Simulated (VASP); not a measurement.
# HfSiO4 (Hafnon): accuracy against cost in the number of MPI ranks and speed settings, part 3 of 4

A convergence test on HfSiO4 (Hafnon): the number of MPI ranks and speed settings. The series runs use r2SCAN. The start is a cell from a database of measured crystal structures.

VASP 6.6.1; r2SCAN; plane waves and PAW (Hf_pv, Si, O).

Still holding for the runs below: Spin-orbit coupling is off here; with elements this heavy it splits and shifts levels by tenths of an eV or more.

So far. Step 9 (Speed settings: KPAR = 1, NCORE = 8): Against the first of the series the energy stays within 0.01 meV an atom and the pressure within 0.01 GPa, after 17 cycles in 68 s.

## 10. Speed settings: KPAR = 2, NCORE = 1

The input, INCAR:

```
SYSTEM = HfSiO4
PREC = Accurate
ENCUT = 520
EDIFF = 1E-06
NELM = 100
ISMEAR = -1
SIGMA = 0.05
LREAL = .FALSE.
ALGO = Normal
METAGGA = R2SCAN
LASPH = .TRUE.
NBANDS = 50
LORBIT = 11
LWAVE = .FALSE.
LCHARG = .FALSE.
KPAR = 2
NCORE = 1
ISIF = 2
```

The input, POSCAR:

```
HfSiO4
1.0
   -3.2862500000      3.2862500000      2.9816000000
    3.2862500000     -3.2862500000      2.9816000000
    3.2862500000      3.2862500000     -2.9816000000
Hf Si O
2 2 8
Direct
    0.7500000000      0.2500000000      0.5000000000
    0.0000000000      0.0000000000      0.0000000000
    0.2500000000      0.7500000000      0.5000000000
    0.5000000000      0.5000000000      0.0000000000
    0.1353000000      0.3198000000      0.8155000000
    0.0698000000      0.7543000000      0.6845000000
    0.5043000000      0.3198000000      0.1845000000
    0.0698000000      0.3853000000      0.3155000000
    0.6147000000      0.9302000000      0.6845000000
    0.6802000000      0.8647000000      0.1845000000
    0.2457000000      0.9302000000      0.3155000000
    0.6802000000      0.4957000000      0.8155000000
```

The input, KPOINTS:

```
Automatic mesh
0
Gamma
5 5 5
0 0 0
```

The projector-augmented-wave data sets are Hf_pv, Si and O (PBE family, release 64).

Started as:

```console
$ mpirun -np 8 vasp_std
```

What it wrote:

```text
[banner, memory and clock lines left out]
running    8 mpi-ranks, on    1 nodes
[...]
[... a notice as in an earlier step ...]

 [... a notice as in an earlier step ...]

 LDA part: xc-table for (None), standard interpolation
 [... a notice as in an earlier step ...]

 POSCAR, INCAR and KPOINTS ok, starting setup
[...]
entering main loop
       N       E                     dE             d eps       ncg     rms          rms(c)
DAV:   1     0.358772637360E+03    0.35877E+03   -0.43239E+04  1872   0.147E+03
DAV:   2    -0.206960522845E+03   -0.56573E+03   -0.54544E+03  2284   0.368E+02
[... 9 cycles as in an earlier step ...]
DAV:  12    -0.197645151936E+03   -0.28954E-03   -0.33768E-04  2200   0.970E-02    0.108E+00
[... 1 cycle as in an earlier step ...]
DAV:  14    -0.197644858767E+03    0.13540E-04   -0.63016E-05  2388   0.390E-02    0.488E-02
DAV:  15    -0.197644853617E+03    0.51501E-05   -0.10889E-05  2100   0.143E-02    0.265E-02
DAV:  16    -0.197644850690E+03    0.29269E-05   -0.41335E-07  1080   0.392E-03    0.842E-03
DAV:  17    -0.197644850607E+03    0.82890E-07   -0.10035E-07   996   0.165E-03
   1 F= -.19764485E+03 E0= -.19764485E+03  d E =-.290161E-10
```

Wall time 66 s (8 MPI ranks of Intel Xeon 6975P-C (Granite Rapids), shared host); peak memory 1.6 GiB; 7.2 min of CPU time.

Parts of OUTCAR (step 10):

```text
  Total       -0.7410508     -0.7410508     -0.1132033      0.0000000      0.0000000      0.0000000
  in kB       -9.2182395     -9.2182395     -1.4081831      0.0000000      0.0000000      0.0000000
  external PRESSURE =      -6.6148874 kB  Pullay stress =       0.0000000 kB

 POSITION                                       TOTAL-FORCE (eV/Angst)
 -----------------------------------------------------------------------------------
     -0.00000      3.28625      1.49080         0.000000     -0.000000      0.000000
      0.00000      0.00000      0.00000         0.000000     -0.000000      0.000000
      3.28625     -0.00000      1.49080         0.000000     -0.000000      0.000000
      0.00000      0.00000      2.98160         0.000000     -0.000000      0.000000
      3.28625      2.07362     -1.07457         0.000000     -0.211815     -0.175709
      4.49888      0.00000      0.41623         0.211815     -0.000000     -0.175709
      0.00000      1.21263      1.90703         0.000000      0.211815     -0.175709
      2.07362      0.00000      0.41623        -0.211815     -0.000000     -0.175709
      3.28625      1.21263      2.56537         0.000000      0.211815      0.175709
      1.21263     -0.00000      4.05617         0.211815     -0.000000      0.175709
      3.28625     -1.21263      2.56537         0.000000     -0.211815      0.175709
      2.07362      3.28625      1.07457        -0.211815     -0.000000      0.175709
 -----------------------------------------------------------------------------------
    total drift:                               -0.000000     -0.000000      0.000000

  FREE ENERGIE OF THE ION-ELECTRON SYSTEM (eV)
  ---------------------------------------------------
  free  energy   TOTEN  =      -197.6448506075 eV

  energy  without entropy=     -197.6448506074  energy(sigma->0) =     -197.64485061

[... 2 parts as in an earlier step ...]

[... 1 further part left out ...]
[key lines of the parts left out:]
E-fermi :   3.9602
```

Against the first of the series the energy stays within 0.01 meV an atom and the pressure within 0.01 GPa, after 17 cycles in 66 s.

## 11. Speed settings: KPAR = 2, NCORE = 4

Edit INCAR of step 10 so:

```diff
@@ -16,3 +16,3 @@
 KPAR = 2
-NCORE = 1
+NCORE = 4
 ISIF = 2
```

POSCAR is that of step 10.

KPOINTS is that of step 10.

Started as:

```console
$ mpirun -np 8 vasp_std
```

What it wrote:

```text
[banner, memory and clock lines left out]
running    8 mpi-ranks, on    1 nodes
[...]
[... a notice as in an earlier step ...]

 LDA part: xc-table for (None), standard interpolation
 POSCAR, INCAR and KPOINTS ok, starting setup
[...]
entering main loop
       N       E                     dE             d eps       ncg     rms          rms(c)
DAV:   1     0.360920386281E+03    0.36092E+03   -0.43408E+04  1800   0.153E+03
[... 14 cycles as in an earlier step ...]
DAV:  16    -0.197644850841E+03    0.40907E-05   -0.47664E-07  1206   0.434E-03    0.115E-02
DAV:  17    -0.197644850538E+03    0.30336E-06   -0.90696E-08  1064   0.165E-03
   1 F= -.19764485E+03 E0= -.19764485E+03  d E =-.703873E-10
```

Run time: 59 s. Hardware: 8 MPI ranks; peak memory 1.5 GiB; 6.5 min of CPU time.

Parts of OUTCAR (step 11):

```text
  Total       -0.7402774     -0.7402774     -0.1124400      0.0000000      0.0000000      0.0000000
  in kB       -9.2086185     -9.2086185     -1.3986879      0.0000000      0.0000000      0.0000000
  external PRESSURE =      -6.6053083 kB  Pullay stress =       0.0000000 kB

 POSITION                                       TOTAL-FORCE (eV/Angst)
 -----------------------------------------------------------------------------------
     -0.00000      3.28625      1.49080         0.000000     -0.000000     -0.000000
      0.00000      0.00000      0.00000         0.000000     -0.000000     -0.000000
      3.28625     -0.00000      1.49080         0.000000     -0.000000     -0.000000
      0.00000      0.00000      2.98160         0.000000     -0.000000     -0.000000
      3.28625      2.07362     -1.07457         0.000000     -0.211806     -0.175649
      4.49888      0.00000      0.41623         0.211806     -0.000000     -0.175649
      0.00000      1.21263      1.90703         0.000000      0.211806     -0.175649
      2.07362      0.00000      0.41623        -0.211806      0.000000     -0.175649
      3.28625      1.21263      2.56537         0.000000      0.211806      0.175649
      1.21263     -0.00000      4.05617         0.211806     -0.000000      0.175649
      3.28625     -1.21263      2.56537         0.000000     -0.211806      0.175649
      2.07362      3.28625      1.07457        -0.211806     -0.000000      0.175649
 -----------------------------------------------------------------------------------
    total drift:                               -0.000000     -0.000000      0.000000

  energy  without entropy=     -197.6448505380  energy(sigma->0) =     -197.64485054

[... 3 parts as in an earlier step ...]

[... 1 further part left out ...]
[key lines of the parts left out:]
E-fermi :   3.9139
```

Against the first of the series the energy stays within 0.01 meV an atom and the pressure within 0.01 GPa, after 17 cycles in 59 s.

## 12. Speed settings: KPAR = 8, NCORE = 1

Edit INCAR of step 11 so:

```diff
@@ -15,4 +15,4 @@
 LCHARG = .FALSE.
-KPAR = 2
-NCORE = 4
+KPAR = 8
+NCORE = 1
 ISIF = 2
```

POSCAR is that of step 11.

KPOINTS is that of step 11.

Started as:

```console
$ mpirun -np 8 vasp_std
```

What it wrote:

```text
[banner, memory and clock lines left out]
running    8 mpi-ranks, on    1 nodes
[...]
[... a notice as in an earlier step ...]

 [... a notice as in an earlier step ...]

 LDA part: xc-table for (None), standard interpolation
 POSCAR, INCAR and KPOINTS ok, starting setup
[...]
entering main loop
       N       E                     dE             d eps       ncg     rms          rms(c)
[... 17 cycles as in an earlier step ...]
   1 F= -.19764485E+03 E0= -.19764485E+03  d E =-.703873E-10
```

It took 73 s on 8 MPI ranks; peak memory 2.8 GiB.

From OUTCAR (step 12):

```text
[... 6 parts as in an earlier step ...]

[... 1 further part left out ...]
[key lines of the parts left out:]
E-fermi :   3.9139
```

Against the first of the series the energy stays within 0.01 meV an atom and the pressure within 0.01 GPa, after 17 cycles in 73 s.

## 13. Speed settings: LREAL = Auto

Edit INCAR of step 12 so:

```diff
@@ -7,3 +7,3 @@
 SIGMA = 0.05
-LREAL = .FALSE.
+LREAL = Auto
 ALGO = Normal
@@ -16,3 +16,2 @@
 KPAR = 8
-NCORE = 1
 ISIF = 2
```

POSCAR is that of step 12.

KPOINTS is that of step 12.

Started as:

```console
$ mpirun -np 8 vasp_std
```

What it wrote:

```text
[... set-up lines as in an earlier step ...]
 entering main loop
       N       E                     dE             d eps       ncg     rms          rms(c)
DAV:   1     0.360916657488E+03    0.36092E+03   -0.43408E+04  1800   0.153E+03
DAV:   2    -0.207216305298E+03   -0.56813E+03   -0.54985E+03  2208   0.377E+02
DAV:   3    -0.236353735176E+03   -0.29137E+02   -0.28997E+02  2176   0.823E+01
DAV:   4    -0.236714108766E+03   -0.36037E+00   -0.35989E+00  2312   0.999E+00
[...]
DAV:  15    -0.197649560338E+03    0.54744E-05   -0.10897E-05  2088   0.146E-02    0.398E-02
DAV:  16    -0.197649556245E+03    0.40927E-05   -0.47709E-07  1206   0.435E-03    0.115E-02
DAV:  17    -0.197649555942E+03    0.30314E-06   -0.90860E-08  1064   0.165E-03
   1 F= -.19764956E+03 E0= -.19764956E+03  d E =-.703919E-10
```

The job ended after 82 s (8 MPI ranks; peak memory 2.7 GiB; 9 min of CPU time).

From OUTCAR (step 13):

```text
  Total       -0.7366486     -0.7366486     -0.1102925      0.0000000     -0.0000000      0.0000000
  in kB       -9.1634791     -9.1634791     -1.3719749      0.0000000     -0.0000000      0.0000000
  external PRESSURE =      -6.5663110 kB  Pullay stress =       0.0000000 kB

 POSITION                                       TOTAL-FORCE (eV/Angst)
 -----------------------------------------------------------------------------------
     -0.00000      3.28625      1.49080         0.000000      0.000000     -0.000000
      0.00000      0.00000      0.00000         0.000000      0.000000     -0.000000
      3.28625     -0.00000      1.49080         0.000000      0.000000     -0.000000
      0.00000      0.00000      2.98160         0.000000      0.000000     -0.000000
      3.28625      2.07362     -1.07457         0.000000     -0.209024     -0.175016
      4.49888      0.00000      0.41623         0.209024     -0.000000     -0.175016
      0.00000      1.21263      1.90703         0.000000      0.209024     -0.175016
      2.07362      0.00000      0.41623        -0.209024      0.000000     -0.175016
      3.28625      1.21263      2.56537         0.000000      0.209024      0.175016
      1.21263     -0.00000      4.05617         0.209024      0.000000      0.175016
      3.28625     -1.21263      2.56537         0.000000     -0.209024      0.175016
      2.07362      3.28625      1.07457        -0.209024      0.000000      0.175016
 -----------------------------------------------------------------------------------
    total drift:                               -0.000000     -0.000000      0.000000

  FREE ENERGIE OF THE ION-ELECTRON SYSTEM (eV)
  ---------------------------------------------------
  free  energy   TOTEN  =      -197.6495559418 eV

  energy  without entropy=     -197.6495559417  energy(sigma->0) =     -197.64955594

[... 2 parts as in an earlier step ...]

[... 1 further part left out ...]
[key lines of the parts left out:]
E-fermi :   3.9139
```

Against the first of the series the energy moves by -0.39 meV an atom and the pressure by +0.01 GPa, after 17 cycles in 82 s.

## 14. Speed settings: NSIM = 1

Edit INCAR of step 13 so:

```diff
@@ -7,3 +7,3 @@
 SIGMA = 0.05
-LREAL = Auto
+LREAL = .FALSE.
 ALGO = Normal
@@ -17 +17,2 @@
 ISIF = 2
+NSIM = 1
```

POSCAR is that of step 13.

KPOINTS is that of step 13.

Started as:

```console
$ mpirun -np 8 vasp_std
```

What it wrote:

```text
[... set-up lines as in an earlier step ...]
 entering main loop
       N       E                     dE             d eps       ncg     rms          rms(c)
DAV:   1     0.392664141467E+03    0.39266E+03   -0.42799E+04  1806   0.153E+03
DAV:   2    -0.198671891230E+03   -0.59134E+03   -0.56548E+03  2112   0.393E+02
DAV:   3    -0.236114953048E+03   -0.37443E+02   -0.37179E+02  2136   0.929E+01
DAV:   4    -0.236702284057E+03   -0.58733E+00   -0.58514E+00  2180   0.124E+01
[...]
DAV:  15    -0.197644853671E+03    0.35210E-05   -0.98009E-06  1984   0.142E-02    0.270E-02
DAV:  16    -0.197644850874E+03    0.27968E-05   -0.51183E-07  1096   0.475E-03    0.430E-03
DAV:  17    -0.197644850483E+03    0.39185E-06   -0.10981E-07  1056   0.180E-03
   1 F= -.19764485E+03 E0= -.19764485E+03  d E =-.720758E-10
```

Elapsed: 71 s, on 8 MPI ranks; peak memory 2.6 GiB; 7.8 min of CPU time.

From OUTCAR (step 14):

```text
  Total       -0.7404308     -0.7404308     -0.1127114      0.0000000      0.0000000      0.0000000
  in kB       -9.2105270     -9.2105270     -1.4020641      0.0000000      0.0000000      0.0000000
  external PRESSURE =      -6.6077060 kB  Pullay stress =       0.0000000 kB

 POSITION                                       TOTAL-FORCE (eV/Angst)
 -----------------------------------------------------------------------------------
     -0.00000      3.28625      1.49080        -0.000000     -0.000000     -0.000000
      0.00000      0.00000      0.00000        -0.000000     -0.000000     -0.000000
      3.28625     -0.00000      1.49080        -0.000000     -0.000000     -0.000000
      0.00000      0.00000      2.98160        -0.000000     -0.000000     -0.000000
      3.28625      2.07362     -1.07457        -0.000000     -0.211802     -0.175688
      4.49888      0.00000      0.41623         0.211802     -0.000000     -0.175688
      0.00000      1.21263      1.90703        -0.000000      0.211802     -0.175688
      2.07362      0.00000      0.41623        -0.211802      0.000000     -0.175688
      3.28625      1.21263      2.56537        -0.000000      0.211802      0.175688
      1.21263     -0.00000      4.05617         0.211802     -0.000000      0.175688
      3.28625     -1.21263      2.56537        -0.000000     -0.211802      0.175688
      2.07362      3.28625      1.07457        -0.211802      0.000000      0.175688
 -----------------------------------------------------------------------------------
    total drift:                               -0.000000     -0.000000      0.000000

  FREE ENERGIE OF THE ION-ELECTRON SYSTEM (eV)
  ---------------------------------------------------
  free  energy   TOTEN  =      -197.6448504825 eV

  energy  without entropy=     -197.6448504824  energy(sigma->0) =     -197.64485048

[... 2 parts as in an earlier step ...]

[... 1 further part left out ...]
[key lines of the parts left out:]
E-fermi :   3.9127
```

Against the first of the series the energy stays within 0.01 meV an atom and the pressure within 0.01 GPa, after 17 cycles in 71 s.

## 15. Speed settings: NSIM = 8

Edit INCAR of step 14 so:

```diff
@@ -17,2 +17,2 @@
 ISIF = 2
-NSIM = 1
+NSIM = 8
```

POSCAR is that of step 14.

KPOINTS is that of step 14.

Started as:

```console
$ mpirun -np 8 vasp_std
```

What it wrote:

```text
[... set-up lines as in an earlier step ...]
 entering main loop
       N       E                     dE             d eps       ncg     rms          rms(c)
DAV:   1     0.314401715946E+03    0.31440E+03   -0.44532E+04  1800   0.153E+03
DAV:   2    -0.215360099523E+03   -0.52976E+03   -0.51810E+03  2126   0.355E+02
DAV:   3    -0.236534913333E+03   -0.21175E+02   -0.21114E+02  2432   0.719E+01
DAV:   4    -0.236711712043E+03   -0.17680E+00   -0.17671E+00  2336   0.724E+00
[...]
DAV:  15    -0.197644852989E+03    0.54916E-05   -0.84642E-06  2144   0.125E-02    0.230E-02
DAV:  16    -0.197644850518E+03    0.24713E-05   -0.30917E-07  1200   0.318E-03    0.429E-03
DAV:  17    -0.197644850538E+03   -0.19510E-07   -0.26163E-08  1056   0.948E-04
   1 F= -.19764485E+03 E0= -.19764485E+03  d E =-.533007E-10
```

Run time: 75 s. Hardware: 8 MPI ranks; peak memory 3 GiB; 8.3 min of CPU time.

OUTCAR, selected parts (step 15):

```text
  Total       -0.7416980     -0.7416980     -0.1140172      0.0000000      0.0000000      0.0000000
  in kB       -9.2262909     -9.2262909     -1.4183077      0.0000000      0.0000000      0.0000000
  external PRESSURE =      -6.6236298 kB  Pullay stress =       0.0000000 kB

 POSITION                                       TOTAL-FORCE (eV/Angst)
 -----------------------------------------------------------------------------------
     -0.00000      3.28625      1.49080         0.000000     -0.000000     -0.000000
      0.00000      0.00000      0.00000         0.000000     -0.000000     -0.000000
      3.28625     -0.00000      1.49080         0.000000     -0.000000     -0.000000
      0.00000      0.00000      2.98160         0.000000     -0.000000     -0.000000
      3.28625      2.07362     -1.07457         0.000000     -0.211696     -0.175637
      4.49888      0.00000      0.41623         0.211696     -0.000000     -0.175637
      0.00000      1.21263      1.90703         0.000000      0.211696     -0.175637
      2.07362      0.00000      0.41623        -0.211696     -0.000000     -0.175637
      3.28625      1.21263      2.56537         0.000000      0.211696      0.175637
      1.21263     -0.00000      4.05617         0.211696     -0.000000      0.175637
      3.28625     -1.21263      2.56537         0.000000     -0.211696      0.175637
      2.07362      3.28625      1.07457        -0.211696     -0.000000      0.175637
 -----------------------------------------------------------------------------------
    total drift:                               -0.000000     -0.000000      0.000000

  energy  without entropy=     -197.6448505376  energy(sigma->0) =     -197.64485054

[... 3 parts as in an earlier step ...]

[... 1 further part left out ...]
[key lines of the parts left out:]
E-fermi :   3.9285
```

Against the first of the series the energy stays within 0.01 meV an atom and the pressure within 0.01 GPa, after 17 cycles in 75 s.

(Continued in part 4 of 4.)

[Lines on the potential files, build, host, timing and source positions are cut from VASP's logs without a mark.]

[Logs are printed without paths, hosts, clocks, repeated set-up lines and the standing remarks that a program may print on its own settings, such as how far it seeks lower states.]

[Hosts, paths, dates, database ids (printed as entryN), source tags and the programs' standing remarks are cut or masked in the printed files.]

[A measured line is paired with the nearest computed mode of its activity, which favours agreement.]

[In band tables of VASP the shares of atoms and orbitals are scaled to a sum of 1 inside the atoms' spheres.]
